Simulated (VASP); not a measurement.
# AsP (P2_1/m) in VASP: single point with PBE

Aim: the single point of AsP with PBE.

All numbers are computed with VASP 6.6.1; they aren't measurements. Logs are shortened: lines on timing, memory, paths and dates and some standing lists are left out, and cuts for length are marked.

## 1. The cell of the first run

It takes space group P2_1/m (No. 11, monoclinic). Conventional cell: a = 4.228 Å, b = 3.592 Å, c = 5.474 Å, α = 90.00°, β = 100.19°, γ = 90.00°. P (site symmetry m) has 4 P at 2.33 to 3.31 Å and 2 As at 2.43 to 3.12 Å within 3.4 Å. As (site symmetry m) has 2 P at 2.43 to 3.12 Å and 4 As at 2.53 to 3.07 Å within 3.2 Å.

The cell was generated, and may not be a known phase.

## 2. Single point, PBE

The input, INCAR:

```
SYSTEM = AsP
ALGO = Normal ; EDIFF = 1E-6
ENCUT = 520 ; GGA = PE
ISIF = 2 ; ISMEAR = 0
LASPH = .True. ; LCHARG = .False.
LREAL = .False. ; LWAVE = .False.
NBANDS = 18 ; NELM = 100
PREC = Accurate ; SIGMA = 0.1
```

The input, KPOINTS:

```
k-points
0
Gamma
  12 12 10
  0 0 0
```

The input, POSCAR:

```
AsP
1.0
    4.2270284230      0.0000000000     -0.0920136512
    0.0000000000      3.5918465577      0.0000000000
   -0.8511424155      0.0000000000      5.4074396601
P As
2 2
Direct
    0.1777178160      0.2500000000      0.5230714587
    0.8222821840      0.7500000000      0.4769285413
    0.2864527235      0.2500000000      0.9740266356
    0.7135472765      0.7500000000      0.0259733644
```

Potentials or basis: VASP PAW PBE potentials, release 64 (P, As).

Started as:

```console
cat potpaw_PBE.64/P/POTCAR potpaw_PBE.64/As/POTCAR > POTCAR
mpirun -np 1 vasp_std > vasp.out
```

OUTCAR:

```text
SYSTEM = AsP
   EDIFF = 1E-6
   ENCUT = 520
   GGA = PE
   ISIF = 2
   ISMEAR = 0
   LASPH = .True.
   LREAL = .False.
   NELM = 100
   PREC = Accurate

 ion  position               nearest neighbor table
   1  0.178  0.250  0.523-   2 2.33   2 2.33   3 2.43
   2  0.822  0.750  0.477-   1 2.33   1 2.33   4 2.43
   3  0.286  0.250  0.974-   1 2.43   4 2.53   4 2.53
   4  0.714  0.750  0.026-   2 2.43   3 2.53   3 2.53

  LATTYP: Found a simple monoclinic cell.
 ALAT       =     4.2280297777
 B/A-ratio  =     0.8495319916
 C/A-ratio  =     1.2946965644
 COS(beta)  =    -0.1769490224

  Lattice vectors:

 A1 = (   4.2270284230,   0.0000000000,  -0.0920136512)
 A2 = (   0.0000000000,   3.5918465577,   0.0000000000)
 A3 = (  -0.8511424155,   0.0000000000,   5.4074396601)

Analysis of symmetry for initial positions (statically):
=====================================================================
 Subroutine PRICEL returns:
 Original cell was already a primitive cell.

 Routine SETGRP: Setting up the symmetry group for a
 simple monoclinic supercell.

 Subroutine GETGRP returns: Found  4 space group operations
 (whereof  2 operations were pure point group operations)
 out of a pool of  4 trial point group operations.

The static configuration has the point symmetry S_2 .
 The point group associated with its full space group is C_2h.

Analysis of symmetry for dynamics (positions and initial velocities):
=====================================================================
 Subroutine PRICEL returns:
 Original cell was already a primitive cell.

 Routine SETGRP: Setting up the symmetry group for a
 simple monoclinic supercell.

 Subroutine GETGRP returns: Found  4 space group operations
 (whereof  2 operations were pure point group operations)
 out of a pool of  4 trial point group operations.

The dynamic configuration has the point symmetry S_2 .
 The point group associated with its full space group is C_2h.

 Subroutine INISYM returns: Found  4 space group operations
 (whereof  2 operations are pure point group operations),
 and found     1 'primitive' translations

----------------------------------------------------------------------------------------

                                     Primitive cell

  volume of cell :      81.8190

  direct lattice vectors                    reciprocal lattice vectors
     4.227028423  0.000000000 -0.092013651     0.237386172  0.000000000  0.037365085
     0.000000000  3.591846558  0.000000000     0.000000000  0.278408330  0.000000000
    -0.851142416  0.000000000  5.407439660     0.004039392  0.000000000  0.185566213

  length of vectors
     4.228029778  3.591846558  5.474015627     0.240308852  0.278408330  0.185610172

  position of ions in fractional coordinates (direct lattice)
     0.177717816  0.250000000  0.523071459
     0.822282184  0.750000000  0.476928541
     0.286452723  0.250000000  0.974026636
     0.713547277  0.750000000  0.025973364

  ion indices of the primitive-cell ions
   primitive index   ion index
                 1           1
                 2           2
                 3           3
                 4           4

----------------------------------------------------------------------------------------

 KPOINTS: k-points

Automatic generation of k-mesh.
 Grid dimensions read from file:
 generate k-points for:   12   12   10

 Generating k-lattice:

  Cartesian coordinates                     Fractional coordinates (reciprocal lattice)
     0.019782181  0.000000000  0.003113757     0.083333333  0.000000000  0.000000000
     0.000000000  0.023200694  0.000000000     0.000000000  0.083333333  0.000000000
     0.000403939  0.000000000  0.018556621    -0.000000000  0.000000000  0.100000000

  Length of vectors
     0.020025738  0.023200694  0.018561017

  Shift w.r.t. Gamma in fractional coordinates (k-lattice)
     0.000000000  0.000000000  0.000000000

 Subroutine IBZKPT returns following result:
 ===========================================

 Found    434 irreducible k-points:

 Following reciprocal coordinates:
            Coordinates               Weight
  0.000000  0.000000  0.000000      1.000000
  0.083333  0.000000  0.000000      2.000000
  0.166667  0.000000  0.000000      2.000000
  0.250000  0.000000  0.000000      2.000000
  0.333333  0.000000  0.000000      2.000000
  0.416667  0.000000  0.000000      2.000000
[... 16 lines left out ...]
  0.083333  0.250000  0.000000      4.000000
  0.166667  0.250000  0.000000      4.000000
 [... further k-points ...]
   k-points           NKPTS =    434   k-points in BZ     NKDIM =    434   number of bands    NBANDS=     18
   number of dos      NEDOS =    301   number of ions     NIONS =      4
   total plane-waves  NPLWV =  37632
   dimension x,y,z NGX =    32 NGY =   28 NGZ =   42
   dimension x,y,z NGXF=    64 NGYF=   56 NGZF=   84
   ions per type =               2   2
   NGX,Y,Z   is equivalent  to a cutoff of  12.58, 12.96, 12.76 a.u.
   NGXF,Y,Z  is equivalent  to a cutoff of  25.16, 25.92, 25.51 a.u.
 SYSTEM =  AsP
   PREC   = accura    normal or accurate (medium, high low for compatibility)
   ISTART =      0    job   : 0-new  1-cont  2-samecut
   ICHARG =      2    charge: 1-file 2-atom 10-const
   ISPIN  =      1    spin polarized calculation?
   LNONCOLLINEAR =      F non collinear calculations
   LSORBIT =      F    spin-orbit coupling
   LASPH  =      T    aspherical Exc in radial PAW
   ENCUT  =  520.0 eV  38.22 Ry    6.18 a.u.   7.86  6.68 10.18*2*pi/ulx,y,z
   NELM   =    100;   NELMIN=  2; NELMDL= -5     # of ELM steps
   EDIFF  = 0.1E-05   stopping-criterion for ELM
   LREAL  =      F    real-space projection
   EDIFFG = 0.1E-04   stopping-criterion for IOM
   NSW    =      0    number of steps for IOM
   IBRION =     -1    ionic relax: 0-MD 1-quasi-New 2-CG
   NFREE  =      0    steps in history (QN), initial steepest desc. (CG)
   ISIF   =      2    stress and relaxation
   ISYM   =      2    0-nonsym 1-usesym 2-fastsym
   POTIM  = 0.5000    time-step for ionic-motion
   TEBEG  =    0.0;   TEEND  =   0.0 temperature during run
   PSTRESS=    0.0 pullay stress
   NELECT =      20.0000    total number of electrons
   NUPDOWN=      -1.0000    fix difference up-down
   EMIN   =  10.00;   EMAX   =-10.00  energy-range for DOS
   EFERMI =   0.00;   METHOD = LEGACY
   ISMEAR =     0;   SIGMA  =   0.10  broadening in eV -4-tet -1-fermi 0-gaus
   EFERMI_NEDOS =   21; number of points for ismear=-14 and -15
   IALGO  =     38    algorithm
   IMIX   =      4    mixing-type and parameters
     AMIX     =   0.40;   BMIX     =  1.00
     AMIX_MAG =   1.60;   BMIX_MAG =  1.00
  volume/ion in A,a.u.               =      20.45       138.04
  Fermi-wavevector in a.u.,A,eV,Ry     =   1.023608  1.934338 14.255809  1.047772
  Thomas-Fermi vector in A             =   2.157350
   LORBIT       =      0    0 simple, 1 ext, 2 COOP (PROOUT), +10 PAW based schemes
   GGA     = PE    functional components
   LHFCALC =     F    Hartree Fock is set to
   AEXX    =    0.0000 exact exchange contribution
   IVDW    =     0    specifies the selected vdW correction
   LEPSILON=     F    determine dielectric tensor
   LRPA    =     F    only Hartree local field effects (RPA)
 non-spin polarized calculation
 Gauss-broadening in eV      SIGMA  =   0.10
  energy-cutoff  :      520.00
  volume of cell :       81.82
 maximum number of plane-waves:      2233
   NGX = 15   NGY = 13   NGZ = 21

 number of electron      20.0000001 magnetization

 Free energy of the ion-electron system (eV)
  ---------------------------------------------------
  ext. energy  EPLUGINS =         0.00000000
  ---------------------------------------------------
  free energy    TOTEN  =       -19.80601550 eV

  energy without entropy =      -19.80322208  energy(sigma->0) =      -19.80461879

 E-fermi :   6.0794     XC(G=0):  -9.9164

 val. band max:        6.0714344286   @ k =   0.4167   0.0833   0.4000
 cond. band min:       6.0883114663   @ k =   0.5000   0.0000   0.5000
 fundamental gap:      0.0168770377
 Fermi energy:         6.0793799197

 k-point     1 :       0.0000    0.0000    0.0000
  band No.  band energies     occupation
      1      -9.1370      2.00000
      2      -6.2269      2.00000
      3      -3.7742      2.00000
      4       0.0523      2.00000
      5       0.5190      2.00000
      6       1.5447      2.00000
[... 10 lines left out ...]
     17      12.5724      0.00000
     18      12.8958      0.00000

 k-point     2 :       0.0833    0.0000    0.0000
  band No.  band energies     occupation
      1      -9.0922      2.00000
      2      -6.2538      2.00000
      3      -3.7943      2.00000
      4      -0.1270      2.00000
      5       0.2574      2.00000
      6       1.7650      2.00000
[... 10 lines left out ...]
     17      12.5205      0.00000
     18      12.7768      0.00000

 k-point     3 :       0.1667    0.0000    0.0000
  band No.  band energies     occupation
      1      -8.9589      2.00000
      2      -6.3484      2.00000
      3      -3.8394      2.00000
      4      -0.4780      2.00000
      5      -0.1988      2.00000
      6       1.8649      2.00000
[... 10 lines left out ...]
     17      12.4035      0.00000
     18      12.6657      0.00000

 k-point     4 :       0.2500    0.0000    0.0000
  band No.  band energies     occupation
      1      -8.7416      2.00000
      2      -6.5404      2.00000
      3      -3.8637      2.00000
      4      -1.0342      2.00000
      5      -0.3412      2.00000
      6       2.0166      2.00000
[... 375 lines left out ...]
      4      -1.0347      2.00000
      5      -0.3274      2.00000
      6       1.9571      2.00000
[... 10 lines left out ...]
     17      10.8900      0.00000
     18      12.2879      0.00000

 k-point    23 :       0.0833    0.2500    0.0000
  band No.  band energies     occupation
      1      -8.4694      2.00000
      2      -5.6334      2.00000
      3      -4.4991      2.00000
      4      -1.0972      2.00000
      5      -0.2784      2.00000
      6       1.3088      2.00000
[... 10 lines left out ...]
     17      11.1378      0.00000
     18      12.1609      0.00000

 k-point    24 :       0.1667    0.2500    0.0000
  band No.  band energies     occupation
      1      -8.3426      2.00000
      2      -5.7889      2.00000
      3      -4.3508      2.00000
      4      -1.2882      2.00000
      5      -0.1299      2.00000
      6       0.7138      2.00000
[... 10 lines left out ...]
     17      11.7509      0.00000
     18      12.0178      0.00000

 [... further k-points ...]

------------------------ aborting loop because EDIFF is reached ----------------------------------------

  FORCE on cell =-STRESS in cart. coord.  units (eV):
  Direction    XX          YY          ZZ          XY          YZ          ZX
  --------------------------------------------------------------------------------------
  -------------------------------------------------------------------------------------
  Total        0.0533055     -0.0127312      0.0633413      0.0000000      0.0000000     -0.0173684
  in kB        1.0438274     -0.2493012      1.2403476      0.0000000      0.0000000     -0.3401067
  external PRESSURE =       0.6782913 kB  Pullay stress =       0.0000000 kB

 VOLUME and BASIS-vectors are now :
 -----------------------------------------------------------------------------
  energy-cutoff  :      520.00
  volume of cell :       81.82
      direct lattice vectors                 reciprocal lattice vectors
     4.227028423  0.000000000 -0.092013651     0.237386172  0.000000000  0.037365085
     0.000000000  3.591846558  0.000000000     0.000000000  0.278408330  0.000000000
    -0.851142416  0.000000000  5.407439660     0.004039392  0.000000000  0.185566213

 POSITION                                       TOTAL-FORCE (eV/Angst)
 -----------------------------------------------------------------------------------
      0.30601      0.89796      2.81212        -0.039070      0.000000     -0.017899
      3.06988      2.69388      2.50330         0.039070     -0.000000      0.017899
      0.38181      0.89796      5.24063        -0.049001      0.000000      0.005011
      2.99408      2.69388      0.07479         0.049001      0.000000     -0.005011
 -----------------------------------------------------------------------------------
    total drift:                               -0.000000     -0.000000      0.000000

  FREE ENERGIE OF THE ION-ELECTRON SYSTEM (eV)
  ---------------------------------------------------
  free  energy   TOTEN  =       -19.8060154971 eV

  energy  without entropy=      -19.8032220771  energy(sigma->0) =      -19.80461879
```

Wall time 5.1 min (1 thread of Intel Xeon Platinum 8259CL at 2.50GHz (Skylake/Cascade Lake), shared host); peak memory 0.61 GiB.

What came out:

| Quantity | Value |
| --- | --- |
| Free energy | -19.8060 eV |
| Pressure | 0.1 GPa |
| Largest force | 0.049 eV/Å |
| Band gap on the k mesh | zero (bands 10 and 11 overlap by 0.68 eV) |

Forces on the atoms (eV/Å):
```
P   -0.039  0.000 -0.018
P    0.039  0.000  0.018
As  -0.049  0.000  0.005
As   0.049  0.000 -0.005
```
